X-ray diffraction on single-crystalline silver films, evaporated by electron beam onto silicon of three orientations, gives a cubic lattice constant of 4.076 ± 0.004 Å ("Quantum Engineering of Atomically Smooth Single-Crystalline Silver Films", 2019, doi:10.1038/s41598-019-48508-3). This is an average over samples; any difference between orientations was below the uncertainty of the method.

The paper finds the average in good agreement with the known value for pure silver. On the scale of its own error bar, though, the films come out slightly small: the handbook value, recalled as 4.09 Å, is higher by roughly 0.01 Å. One possible reason is residual strain. Silver shrinks more than silicon on cooling from the anneal, which would stretch the film in its plane and shorten the spacing along its normal. The paper describes the strain of the seed islands as relaxing during growth, so this remains a conjecture; separate in-plane and out-of-plane lattice constants would test it. A functional should therefore be judged against both values.

For a simple metal, semilocal density functional theory is the natural level, and a one-atom cell makes several functionals affordable. LDA and PBE usually bracket the answer. PBEsol and AM05 were designed with solids in mind, r2SCAN adds the kinetic-energy density, and D3(BJ) adds pairwise dispersion to PBE. RPBE, made with adsorption energies in view, is expected to give long lattices. The VASP results are these:

| quantity | level | computed | measured | computed − measured |
| --- | --- | --- | --- | --- |
| Lattice constant a (Å) | PBE, coarse k mesh, 300 eV, fewer-electron or softer datasets where they exist | 4.152 | 4.076 ± 0.004 | +0.076 (+1.9 %) |
|  | LDA | 4.002 |  | −0.074 (−1.8 %) |
|  | PBE | 4.146 |  | +0.070 (+1.7 %) |
|  | PBE+D3(BJ) | 4.071 |  | −0.005 (−0.1 %) |
|  | PBEsol | 4.052 |  | −0.024 (−0.6 %) |
|  | r2SCAN | 4.106 |  | +0.030 (+0.7 %) |
|  | RPBE | 4.212 |  | +0.136 (+3.3 %) |
|  | AM05 | 4.053 |  | −0.023 (−0.6 %) |

All of them describe static nuclei without spin-orbit coupling, whose effect on this length should be small. Zero-point motion and warming to room temperature (assumed here, since the paper gives no measurement temperature) lengthen the silver lattice by roughly 0.5 %, a recalled estimate, so a faultless static calculation should fall short of experiment by about that much. This helps LDA, but not enough, and makes the errors of PBE and RPBE larger. The shift of 0.01 Å between film and bulk rescues none of the three.

PBEsol and AM05 are 0.6 % short of the film value, most of which the thermal allowance can cover. r2SCAN is 0.7 % long, and the allowance counts against it. Against bulk silver the raw figures favour r2SCAN over these two, but once the allowance is made PBEsol and AM05 are again the closer, by a margin that rests on that rough estimate.

PBE+D3(BJ) is the closest of all to the film value as it stands, and the closest to bulk silver once the allowance is made; with the allowance it lies within about 0.4 % of either reference. I would not read that as a better description of the bonding: the correction shortens the PBE lattice by 0.075 Å, using atom-pair terms that take little account of screening by conduction electrons. The likely reading is an overlong PBE lattice offset by too much attraction.

For silver I would start with PBEsol, set up as follows:

Input:

```
=== INCAR ===
SYSTEM = Ag
ALGO     = Normal         ! electronic algorithm
EDIFF    = 1E-6           ! SCF threshold, eV
EDIFFG   = -0.01          ! ionic threshold
ENCUT    = 600            ! plane-wave cutoff, eV
GGA      = PS             ! functional
IBRION   = 2              ! ionic algorithm
ISIF     = 3              ! what is computed and relaxed
ISMEAR   = 1              ! smearing method
LASPH    = .True.         ! aspherical terms in the spheres
LCHARG   = .False.        ! write CHGCAR
LREAL    = .False.        ! projectors in reciprocal space
LWAVE    = .False.        ! write WAVECAR
NELM     = 80             ! most SCF steps
NSW      = 90             ! ionic steps
PREC     = Accurate       ! precision mode
SIGMA    = 0.1            ! smearing width, eV
=== KPOINTS ===
k-points
0
Gamma
  16 16 16
  0 0 0
=== POSCAR ===
Ag
1.0
    0.0000000000      2.0427500000      2.0427500000
    2.0427500000      0.0000000000      2.0427500000
    2.0427500000      2.0427500000      0.0000000000
Ag
1
Direct
    0.0000000000      0.0000000000      0.0000000000
=== PAW datasets ===
Ag (PBE set)
```

Launched with:

```
mpirun -np 1 vasp_std > vasp.out
```

Printed output ([...] marks what is left out):

```
--- OSZICAR ---
   1 F= -.33067597E+01 E0= -.33065551E+01  d E =-.330676E+01
   2 F= -.33084376E+01 E0= -.33081867E+01  d E =-.167790E-02
   3 F= -.33105434E+01 E0= -.33102982E+01  d E =-.378370E-02
--- OUTCAR ---
The static configuration has the point symmetry O_h .
 Subroutine INISYM returns: Found 48 space group operations
 Found    145 irreducible k-points:
   k-points           NKPTS =    145   k-points in BZ     NKDIM =    145   number of bands    NBANDS=      9
[...]
  in kB       -0.0670640     -0.0670640     -0.0670640      0.0000000      0.0000000     -0.0000000
  external PRESSURE =      -0.0670640 kB  Pullay stress =       0.0000000 kB
[...]
 VOLUME and BASIS-vectors are now :
  energy-cutoff  :      600.00
  volume of cell :       16.63
      direct lattice vectors                 reciprocal lattice vectors
    -0.000000000  2.025762721  2.025762721    -0.246820615  0.246820615  0.246820615
     2.025762721  0.000000000  2.025762721     0.246820615 -0.246820615  0.246820615
     2.025762721  2.025762721  0.000000000     0.246820615  0.246820615 -0.246820615
[...]
 POSITION                                       TOTAL-FORCE (eV/Angst)
      0.00000      0.00000      0.00000         0.000000      0.000000      0.000000
[...]
  FREE ENERGIE OF THE ION-ELECTRON SYSTEM (eV)
  free  energy   TOTEN  =        -3.3105434416 eV
  energy  without entropy=       -3.3098078647  energy(sigma->0) =       -3.31029825
[...]
 reached required accuracy - stopping structural energy minimisation
[...]
```

The run used 17 s of wall time (17 s of CPU time) on 1 MPI rank of Intel Xeon 6975P-C (Granite Rapids), shared host; peak memory 0.17 GiB.

`GGA = PS` selects the functional, and `ISIF = 3` lets the cell relax together with the atom. In the output, look for "reached required accuracy", then double the 2.025762721 in the last lattice vectors to get 4.052 Å. The free energy and the energy extrapolated to zero smearing differ by only about 0.0002 eV, so the smearing is harmless here. A second relaxation, restarted from this cell to renew the plane-wave basis, left the tabulated value unchanged.

Numerical settings matter less than the functional. PBE at 300 eV on an 8×8×8 mesh gives 4.152 Å, against 4.146 Å at 600 eV on 16×16×16. On the same processor type and with equal settings, r2SCAN took about three and a half times the CPU time of PBE over two relaxations, with 51 electronic iterations against 37; the hosts were shared, so the ratio is rough, and against PBE+D3(BJ), which needed 33 iterations on the same processor type, it was about six. For one atom that is still under three minutes, so running it beside PBEsol is an affordable way to see the spread.
